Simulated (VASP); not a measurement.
# ZrN with AM05: from relaxation to properties, part 3 of 4

Wanted: the relaxed cell of ZrN and its properties. The start is a cell from a database of measured crystal structures.

VASP 6.6.1; AM05; plane waves and PAW (Zr_sv, N).

Still holding for the runs below: This run has no spin polarisation. Its electron count is odd, so without a moment it is a metal by construction.

So far. Step 5 (Bands along the symmetry lines (AM05)): There is no gap at this level. Step 5 (Bands along the symmetry lines (AM05)): Of the bands kept, 3 cross the Fermi level on this path. The relaxed cell has a = 4.551 Å (conventional setting).

The database entry behind the starting cell differs from later determinations by our own check (an axis about 0.5 % long against later determinations), so it need not match the best structure at ambient conditions.

### 6. Total and projected DOS (AM05)

Here the states are counted by energy and projected on the atoms. The mesh is finer than in the run before.

The input, INCAR:

```
SYSTEM = ZrN
PREC = Accurate
ENCUT = 520
EDIFF = 1E-06
NELM = 100
ISMEAR = -5
SIGMA = 0.05
LREAL = .FALSE.
ALGO = Normal
GGA = AM
NBANDS = 20
LASPH = .TRUE.
LORBIT = 11
LWAVE = .FALSE.
LCHARG = .FALSE.
KPAR = 2
NEDOS = 2001
```

The input, POSCAR:

```
ZrN
1.0
    0.0000000000      2.2753608423      2.2753608423
    2.2753608423      0.0000000000      2.2753608423
    2.2753608423      2.2753608423      0.0000000000
Zr N
1 1
Direct
    0.5000000000      0.5000000000      0.5000000000
    0.0000000000      0.0000000000      0.0000000000
```

The input, KPOINTS:

```
Automatic mesh
0
Gamma
11 11 11
0 0 0
```

The projector-augmented-wave data sets are Zr_sv and N (PBE family, release 64).

Started as:

```bash
$ mpirun -np 2 vasp_std
```

What it wrote:

```text
[... set-up lines as in an earlier step ...]
 entering main loop
       N       E                     dE             d eps       ncg     rms          rms(c)
DAV:   1     0.113397914526E+03    0.11340E+03   -0.84930E+03  2248   0.845E+02
DAV:   2    -0.179476486223E+02   -0.13135E+03   -0.12440E+03  2556   0.264E+02
DAV:   3    -0.240609470779E+02   -0.61133E+01   -0.60011E+01  3588   0.471E+01
DAV:   4    -0.241848951327E+02   -0.12395E+00   -0.12383E+00  2664   0.476E+00
DAV:   5    -0.241854259046E+02   -0.53077E-03   -0.53071E-03  2800   0.331E-01    0.232E+01
DAV:   6    -0.212033893218E+02    0.29820E+01   -0.36858E+00  2688   0.192E+01    0.921E+00
DAV:   7    -0.210865509007E+02    0.11684E+00   -0.41820E-01  2668   0.502E+00    0.723E+00
DAV:   8    -0.210618332163E+02    0.24718E-01   -0.17069E-01  2900   0.324E+00    0.337E+00
DAV:   9    -0.210503475471E+02    0.11486E-01   -0.23094E-02  2644   0.131E+00    0.513E-01
DAV:  10    -0.210505694736E+02   -0.22193E-03   -0.12911E-03  2904   0.305E-01    0.319E-01
DAV:  11    -0.210504727292E+02    0.96744E-04   -0.91578E-05  2640   0.796E-02    0.441E-02
DAV:  12    -0.210504742172E+02   -0.14880E-05   -0.46341E-06  2860   0.156E-02    0.646E-03
DAV:  13    -0.210504740286E+02    0.18865E-06   -0.12878E-07  1480   0.291E-03
   1 F= -.21050474E+02 E0= -.21050474E+02  d E =0.000000E+00
 -----------------------------------------------------------------------------
|                                                                             |
|           W    W    AA    RRRRR   N    N  II  N    N   GGGG   !!!           |
|           W    W   A  A   R    R  NN   N  II  NN   N  G    G  !!!           |
|           W    W  A    A  R    R  N N  N  II  N N  N  G       !!!           |
|           W WW W  AAAAAA  RRRRR   N  N N  II  N  N N  G  GGG   !            |
|           WW  WW  A    A  R   R   N   NN  II  N   NN  G    G                |
|           W    W  A    A  R    R  N    N  II  N    N   GGGG   !!!           |
|                                                                             |
|     Tetrahedron method does not include variations of the Fermi             |
|     occupations, so forces and stress will be inaccurate. We suggest        |
|     using a different smearing scheme ISMEAR = 1 or 2 for metals in         |
|     relaxations.                                                            |
|                                                                             |
 -----------------------------------------------------------------------------
```

Run time: 8.8 s. Hardware: 2 MPI ranks of Intel Xeon 6975P-C (Granite Rapids), shared host; peak memory 0.28 GiB.

OUTCAR, selected parts (step 6):

```text
   k-points           NKPTS =     56   k-points in BZ     NKDIM =     56   number of bands    NBANDS=     20

   NELECT =      17.0000    total number of electrons

 E-fermi :  12.1661

 k-point     1 :       0.0000    0.0000    0.0000
  band No.  band energies     occupation
    ...
      7       9.4607      2.00000
      8       9.4607      2.00000
      9      11.6979      2.00000
     10      11.6979      2.21716
     11      11.6979      2.21716
     12      13.7435      0.00000
     13      13.7435      0.00000
     14      15.1960      0.00000
     15      21.1987      0.00000
     16      35.0500      0.00000
    ...

  Total       -0.0277321     -0.0277321     -0.0277321     -0.0000000      0.0000000      0.0000000
  in kB       -1.8858716     -1.8858716     -1.8858716     -0.0000000      0.0000000      0.0000000
  external PRESSURE =      -1.8858716 kB  Pullay stress =       0.0000000 kB

 POSITION                                       TOTAL-FORCE (eV/Angst)
 -----------------------------------------------------------------------------------
      2.27536      2.27536      2.27536         0.000000     -0.000000     -0.000000
      0.00000      0.00000      0.00000        -0.000000      0.000000      0.000000
 -----------------------------------------------------------------------------------
    total drift:                                0.000000     -0.000000      0.000000

  FREE ENERGIE OF THE ION-ELECTRON SYSTEM (eV)
  ---------------------------------------------------
  free  energy   TOTEN  =       -21.0504740286 eV

  energy  without entropy=      -21.0504740286  energy(sigma->0) =      -21.05047403

[... 6 parts as in an earlier step ...]

[... 10 further parts left out ...]
```

With tetrahedra the forces and stress of a metal are not exact derivatives of the energy.

Numbers from this step:

```
irreducible k-points   : 56
free energy (TOTEN)    : -21.05 eV
Fermi energy           : 12.17 eV
pressure               : -0.1886 GPa
DOS at the Fermi level : 0.6734 states/eV/cell
```

The density of states has structure finer than the step of the table below, so its rows give means over 0.5 eV, whole bins alone (the curve runs from -12.0 to 7.94 eV). Peaks (eV: height): total -4.80: 4.58, 3.11: 2.43, 4.27: 2.01; Zr d -4.80: 0.777, 3.11: 1.75, 4.27: 1.52, 4.61: 1.34; N p -4.80: 1.74, 3.11: 0.241; Zr p -4.80: 0.287, 5.52: 0.0716; Zr s -6.72: 0.0957, 4.69: 0.0501.

States under -12.0 eV and over 7.9 eV are left out. Density of states against energy, zero at the Fermi level; means over each step; values in states/eV/cell:

```
energy (eV)    total    Zr d      N p     Zr p     Zr s      N s
       -8.5        0       0        0        0        0        0
       -8.0  0.00382  6.0e-4  0.00105   1.6e-5   4.4e-4   1.1e-5
       -7.5    0.221  0.0350   0.0629  0.00189   0.0238   9.4e-4
       -7.0    0.658   0.105    0.201  0.00949   0.0610  0.00345
       -6.5     1.11   0.176    0.366   0.0234   0.0859  0.00636
       -6.0     1.05   0.171    0.372   0.0297   0.0597  0.00565
       -5.5     2.17   0.509    0.855   0.0501   0.0260  0.00724
       -5.0     3.36   0.638     1.30    0.170   0.0117  0.00930
       -4.5     1.87   0.368    0.733   0.0773  0.00491  0.00426
       -4.0     1.04   0.185    0.446   0.0334  0.00307  0.00222
       -3.5    0.465  0.0565    0.227   0.0145   9.7e-4   6.5e-4
       -3.0    0.101  0.0184   0.0437  0.00200   1.5e-4   1.0e-4
       -2.5    0.131  0.0490   0.0302  0.00190   3.3e-4   1.6e-4
       -2.0    0.223  0.0950   0.0432  0.00180   7.6e-4   4.1e-4
       -1.5    0.319   0.146   0.0555  0.00164  0.00127   7.2e-4
       -1.0    0.411   0.203   0.0627  0.00115  0.00189  0.00117
       -0.5    0.552   0.287   0.0766   9.0e-4  0.00284  0.00196
        0.0    0.679   0.359   0.0948  0.00114  0.00391  0.00298
        0.5    0.817   0.442    0.114  0.00175  0.00472  0.00397
        1.0    0.801   0.458   0.0979  0.00242  0.00459  0.00452
        1.5    0.771   0.474   0.0812  0.00291  0.00355  0.00385
        2.0     1.01   0.663    0.101  0.00290  0.00384  0.00406
        2.5     1.48    1.00    0.155  0.00356  0.00755  0.00817
        3.0     2.13    1.50    0.228  0.00405   0.0145   0.0169
        3.5     1.93    1.41    0.163  0.00407   0.0217   0.0262
        4.0     1.59    1.17    0.115  0.00554   0.0293   0.0339
        4.5     1.68    1.20    0.107   0.0118   0.0422   0.0646
        5.0     1.38   0.810    0.110   0.0258   0.0469    0.122
        5.5     1.53   0.755    0.145   0.0577   0.0398    0.137
        6.0    0.992   0.517    0.130   0.0332   0.0292   0.0607
        6.5    0.850   0.450    0.149   0.0259   0.0244   0.0266
        7.0    0.845   0.461    0.176   0.0242   0.0130   0.0138
        7.5    0.740   0.400    0.184   0.0179  0.00642  0.00583
```

The finer mesh and the other smearing move the Fermi level by -0.13 eV from the 7×7×7 run, one measure of the sampling error in the zero of the bands above. Of the states within 0.3 eV of the Fermi level, the largest shares in the PAW spheres are Zr d 53 % and N p 14 %. The rest lies in smaller channels or between the spheres.

### 7. Core-level energies (AM05)

ICORELEVEL = 1 prints the core eigenvalues in the potential of the ground state.

The input, INCAR:

```
SYSTEM = ZrN
PREC = Accurate
ENCUT = 520
EDIFF = 1E-06
NELM = 100
ISMEAR = 0
SIGMA = 0.05
LREAL = .FALSE.
ALGO = Normal
GGA = AM
NBANDS = 14
LASPH = .TRUE.
LORBIT = 11
LWAVE = .FALSE.
LCHARG = .FALSE.
KPAR = 2
ICORELEVEL = 1
```

POSCAR is that of step 6.

The input, KPOINTS:

```
Automatic mesh
0
Gamma
7 7 7
0 0 0
```

Started as:

```bash
$ mpirun -np 2 vasp_std
```

What it wrote:

```text
[... set-up lines as in an earlier step ...]
 entering main loop
       N       E                     dE             d eps       ncg     rms          rms(c)
[... 13 cycles as in an earlier step ...]
   1 F= -.21034447E+02 E0= -.21033840E+02  d E =-.121441E-02
```

It took 5.2 s on 2 MPI ranks; peak memory 0.25 GiB; 8 s of CPU time.

OUTCAR, selected parts (step 7):

```text
   NELECT =      17.0000    total number of electrons

 the core state eigenenergies are
   1-  1s -17804.4884  2s  -2451.7984  2p  -2184.2948  3s   -387.1260  3p   -300.0099
       3d   -157.1152
   2-  1s   -365.7805

 E-fermi :  12.2913

[... 19 parts as in an earlier step ...]

[... 2 further parts left out ...]
```

These are scalar-relativistic Kohn-Sham levels of the ground state, with no core hole, so they are not binding energies.

Numbers from this step:

| Property | Result |
| --- | --- |
| bands | 14 |
| irreducible k-points | 20 |
| free energy (TOTEN) | -21.03 eV |
| Fermi energy | 12.29 eV |
| pressure | 0.02608 GPa |

Kohn-Sham core levels. Core levels, by row:

```
atom  shell  level below the Fermi level (eV)
 Zr1     1s                             17817
 Zr1     2s                              2464
 Zr1     2p                              2197
 Zr1     3s                             399.4
 Zr1     3p                             312.3
 Zr1     3d                             169.4
  N2     1s                             378.1
```

### 8. Vibrations at Γ (AM05)

Zone-centre modes test whether the atoms sit at a minimum within this cell. IBRION = 8 takes the force constants from linear response, which needs tightly converged orbitals.

The input, INCAR:

```
SYSTEM = ZrN
PREC = Accurate
ENCUT = 520
EDIFF = 1E-08
NELM = 100
ISMEAR = 1
SIGMA = 0.2
LREAL = .FALSE.
ALGO = Normal
GGA = AM
NBANDS = 14
LASPH = .TRUE.
LORBIT = 11
LWAVE = .FALSE.
LCHARG = .FALSE.
KPAR = 2
IBRION = 8
ISIF = 2
```

POSCAR is that of step 7.

The input, KPOINTS:

```
Automatic mesh
0
Gamma
15 15 15
0 0 0
```

Started as:

```bash
$ mpirun -np 2 vasp_std
```

What it wrote:

```text
[... set-up lines as in an earlier step ...]
 entering main loop
       N       E                     dE             d eps       ncg     rms          rms(c)
DAV:   1     0.113056896279E+03    0.11306E+03   -0.90053E+03  3360   0.120E+03
DAV:   2    -0.173573200537E+02   -0.13041E+03   -0.12258E+03  4280   0.328E+02
DAV:   3    -0.241059416627E+02   -0.67486E+01   -0.67143E+01  5516   0.676E+01
DAV:   4    -0.241863576186E+02   -0.80416E-01   -0.80356E-01  3960   0.557E+00
DAV:   5    -0.241880488270E+02   -0.16912E-02   -0.16912E-02  4472   0.524E-01    0.232E+01
DAV:   6    -0.211857995580E+02    0.30022E+01   -0.79428E+00  3844   0.275E+01    0.906E+00
DAV:   7    -0.210841212454E+02    0.10168E+00   -0.62278E-01  3916   0.706E+00    0.726E+00
DAV:   8    -0.210639216479E+02    0.20200E-01   -0.25301E-01  3920   0.456E+00    0.334E+00
DAV:   9    -0.210515293100E+02    0.12392E-01   -0.59265E-02  3774   0.213E+00    0.109E+00
DAV:  10    -0.210510130046E+02    0.51631E-03   -0.20936E-03  4032   0.505E-01    0.338E-01
DAV:  11    -0.210509369396E+02    0.76065E-04   -0.42678E-04  3840   0.198E-01    0.679E-02
DAV:  12    -0.210509319774E+02    0.49622E-05   -0.12367E-05  4104   0.318E-02    0.411E-03
DAV:  13    -0.210509320371E+02   -0.59734E-07   -0.32755E-07  4098   0.534E-03    0.181E-03
DAV:  14    -0.210509320474E+02   -0.10292E-07   -0.30546E-08  3648   0.152E-03    0.312E-04
DAV:  15    -0.210509320633E+02   -0.15819E-07   -0.34888E-09  2004   0.536E-04    0.423E-05
DAV:  16    -0.210509320622E+02    0.10623E-08   -0.42383E-10  1824   0.220E-04
   1 F= -.21050932E+02 E0= -.21050938E+02  d E =0.187643E-04
 Linear response reoptimize wavefunctions to high precision
DAV:   1    -0.210509320599E+02    0.23122E-08   -0.39986E-11  1938   0.690E-05
DAV:   2    -0.210509320599E+02    0.18190E-11   -0.87839E-12  1770   0.199E-05
 Linear response DOF=           2
 Linear response progress:
  Degree of freedom:   1/  2
       N       E                     dE             d eps       ncg     rms          rms(c)
RMM:   1    -0.674761825289E+00   -0.67476E+00    0.20970E+00 10119   0.135E+01
RMM:   2    -0.637814278242E+00    0.36948E-01   -0.12085E-01 12970   0.249E+00    0.170E-01
RMM:   3    -0.639271305148E+00   -0.14570E-02   -0.26174E-02 15350   0.763E-01    0.517E-02
RMM:   4    -0.640541350849E+00   -0.12700E-02   -0.53023E-03 18387   0.307E-01    0.308E-02
RMM:   5    -0.640887671415E+00   -0.34632E-03   -0.93285E-04 18724   0.128E-01    0.154E-02
RMM:   6    -0.640899060437E+00   -0.11389E-04   -0.15479E-04 18688   0.562E-02    0.224E-03
RMM:   7    -0.640878094646E+00    0.20966E-04   -0.37778E-05 19632   0.247E-02    0.119E-03
RMM:   8    -0.640868617759E+00    0.94769E-05   -0.22560E-05 19413   0.122E-02    0.279E-04
RMM:   9    -0.640867108211E+00    0.15095E-05   -0.16242E-05 19910   0.638E-03    0.657E-05
RMM:  10    -0.640869545931E+00   -0.24377E-05   -0.11006E-05 20352   0.374E-03    0.309E-04
RMM:  11    -0.640869371544E+00    0.17439E-06   -0.68570E-06 20794   0.233E-03    0.370E-04
RMM:  12    -0.640867892034E+00    0.14795E-05   -0.10794E-05 19135   0.169E-03    0.160E-04
RMM:  13    -0.640867834021E+00    0.58013E-07   -0.28415E-06 19973   0.119E-03    0.194E-04
RMM:  14    -0.640868227341E+00   -0.39332E-06   -0.19823E-06 20431   0.888E-04    0.204E-04
RMM:  15    -0.640868506532E+00   -0.27919E-06   -0.14837E-06 20745   0.683E-04    0.207E-04
RMM:  16    -0.640867072313E+00    0.14342E-05   -0.11619E-06 17161   0.597E-04    0.177E-04
 first order change of Fermi-energy   0.11130E-03
 force on displaced ion       1 direction 1 : -11.277   0.000   0.000
 Linear response progress:
  Degree of freedom:   2/  2
       N       E                     dE             d eps       ncg     rms          rms(c)
RMM:   1    -0.239934268429E+00   -0.23993E+00    0.32456E-02 18230   0.265E+00
RMM:   2    -0.228927083328E+00    0.11007E-01   -0.60112E-03 14722   0.529E-01    0.122E-01
RMM:   3    -0.230086687196E+00   -0.11596E-02   -0.21592E-03 15677   0.212E-01    0.635E-02
RMM:   4    -0.231419985562E+00   -0.13333E-02   -0.58120E-04 15098   0.137E-01    0.188E-02
RMM:   5    -0.231499182168E+00   -0.79197E-04   -0.18113E-04 17614   0.540E-02    0.438E-03
RMM:   6    -0.231520639764E+00   -0.21458E-04   -0.31753E-05 18693   0.193E-02    0.312E-03
RMM:   7    -0.231519373691E+00    0.12661E-05   -0.77630E-06 17536   0.949E-03    0.113E-03
RMM:   8    -0.231524512667E+00   -0.51390E-05   -0.88011E-06 18729   0.406E-03    0.644E-04
RMM:   9    -0.231527675004E+00   -0.31623E-05    0.31197E-06 18633   0.194E-03    0.200E-04
RMM:  10    -0.231527219912E+00    0.45509E-06   -0.48978E-07 19074   0.927E-04    0.644E-05
RMM:  11    -0.231527311847E+00   -0.91935E-07   -0.11275E-07 19254   0.452E-04    0.137E-05
RMM:  12    -0.231527296267E+00    0.15580E-07   -0.73123E-07 19872   0.218E-04    0.106E-05
RMM:  13    -0.231527314789E+00   -0.18522E-07   -0.26321E-07 19746   0.111E-04    0.680E-06
RMM:  14    -0.231527331900E+00   -0.17112E-07   -0.24186E-07 19326   0.583E-05    0.581E-06
RMM:  15    -0.231527334534E+00   -0.26334E-08   -0.96216E-08 18940   0.326E-05    0.163E-06
 first order change of Fermi-energy   0.18993E-04
 force on displaced ion       2 direction 1 : -11.210   0.000   0.000
 Linear response finished
```

Run time: 2.2 min. Hardware: 2 MPI ranks; peak memory 0.67 GiB; 3.9 min of CPU time.

OUTCAR, selected parts (step 8):

```text
   k-points           NKPTS =    120   k-points in BZ     NKDIM =    120   number of bands    NBANDS=     14

   NELECT =      17.0000    total number of electrons

  Total       -0.0279962     -0.0279962     -0.0279962     -0.0000000      0.0000000      0.0000000
  in kB       -1.9038310     -1.9038310     -1.9038310     -0.0000000      0.0000000      0.0000000
  external PRESSURE =      -1.9038310 kB  Pullay stress =       0.0000000 kB

 Eigenvectors and eigenvalues of the dynamical matrix
 ----------------------------------------------------

   1 f  =   15.029510 THz    94.433197 2PiTHz  501.330496 cm-1    62.157032 meV
             X         Y         Z           dx          dy          dz
      2.275361  2.275361  2.275361     0.000000    0.365718    0.000000
      0.000000  0.000000  0.000000     0.000000   -0.930726    0.000000

   2 f  =   15.029510 THz    94.433197 2PiTHz  501.330496 cm-1    62.157032 meV
             X         Y         Z           dx          dy          dz
      2.275361  2.275361  2.275361    -0.365718    0.000000    0.000000
      0.000000  0.000000  0.000000     0.930726    0.000000    0.000000

   3 f  =   15.029510 THz    94.433197 2PiTHz  501.330496 cm-1    62.157032 meV
             X         Y         Z           dx          dy          dz
      2.275361  2.275361  2.275361     0.000000    0.000000   -0.365718
      0.000000  0.000000  0.000000     0.000000    0.000000    0.930726

   4 f/i=    0.015291 THz     0.096074 2PiTHz    0.510039 cm-1     0.063237 meV
             X         Y         Z           dx          dy          dz
      2.275361  2.275361  2.275361     0.930726    0.000000    0.000000
      0.000000  0.000000  0.000000     0.365718    0.000000    0.000000

   5 f/i=    0.015291 THz     0.096074 2PiTHz    0.510039 cm-1     0.063237 meV
             X         Y         Z           dx          dy          dz
      2.275361  2.275361  2.275361     0.000000   -0.930726    0.000000
      0.000000  0.000000  0.000000     0.000000   -0.365718    0.000000

   6 f/i=    0.015291 THz     0.096074 2PiTHz    0.510039 cm-1     0.063237 meV
             X         Y         Z           dx          dy          dz
      2.275361  2.275361  2.275361     0.000000    0.000000    0.930726
      0.000000  0.000000  0.000000     0.000000    0.000000    0.365718

 ELASTIC MODULI CONTR FROM IONIC RELAXATION (kBar)
 Direction    XX          YY          ZZ          XY          YZ          ZX
 --------------------------------------------------------------------------------
 XX           0.0000      0.0000      0.0000      0.0000      0.0000      0.0000
 YY           0.0000      0.0000      0.0000      0.0000      0.0000      0.0000
 ZZ           0.0000      0.0000      0.0000      0.0000      0.0000      0.0000
 XY           0.0000      0.0000      0.0000      0.0000      0.0000      0.0000
 YZ           0.0000      0.0000      0.0000      0.0000      0.0000      0.0000
 ZX           0.0000      0.0000      0.0000      0.0000      0.0000      0.0000
 --------------------------------------------------------------------------------

[... 7 parts as in an earlier step ...]

[... 4 further parts left out ...]
```

Energies printed during the response cycles are not total energies of the cell.

Numbers from this step:

```
irreducible k-points      : 120
pressure of the cell      : -0.1904 GPa
largest force of the cell : 0 eV/Å
Fermi energy              : 12.12 eV
```

Modes at Γ, with each element's share of the kinetic energy:

```
mode  frequency (cm⁻¹)  symmetry  Zr %  N %
   1              -0.5  acoustic    87   13
   2              -0.5  acoustic    87   13
   3              -0.5  acoustic    87   13
   4             501.3       T1u    13   87
   5             501.3       T1u    13   87
   6             501.3       T1u    13   87
```

Displacements in mode 4 (501.3 cm⁻¹), the largest set to 1:
```
Zr1  0.00  0.00 -0.15
N2   0.00  0.00  1.00
```

The three acoustic modes lie within 0.5 cm⁻¹ of zero, and all others are real. By the characters of their eigenvectors the optical modes sort into (cm⁻¹) infrared active: T1u 501.

(Part 3 of 4 ends here.)

[Lines on the potential files, build, host, timing and source positions are cut from VASP's logs without a mark.]

[Logs are printed without paths, hosts, clocks, repeated set-up lines and the standing remarks that a program may print on its own settings, such as how far it seeks lower states.]

[Hosts, paths, dates, database ids (printed as entryN), source tags and the programs' standing remarks are cut or masked in the printed files.]

[A measured line is paired with the nearest computed mode of its activity, which favours agreement.]

[In band tables of VASP the shares of atoms and orbitals are scaled to a sum of 1 inside the atoms' spheres.]
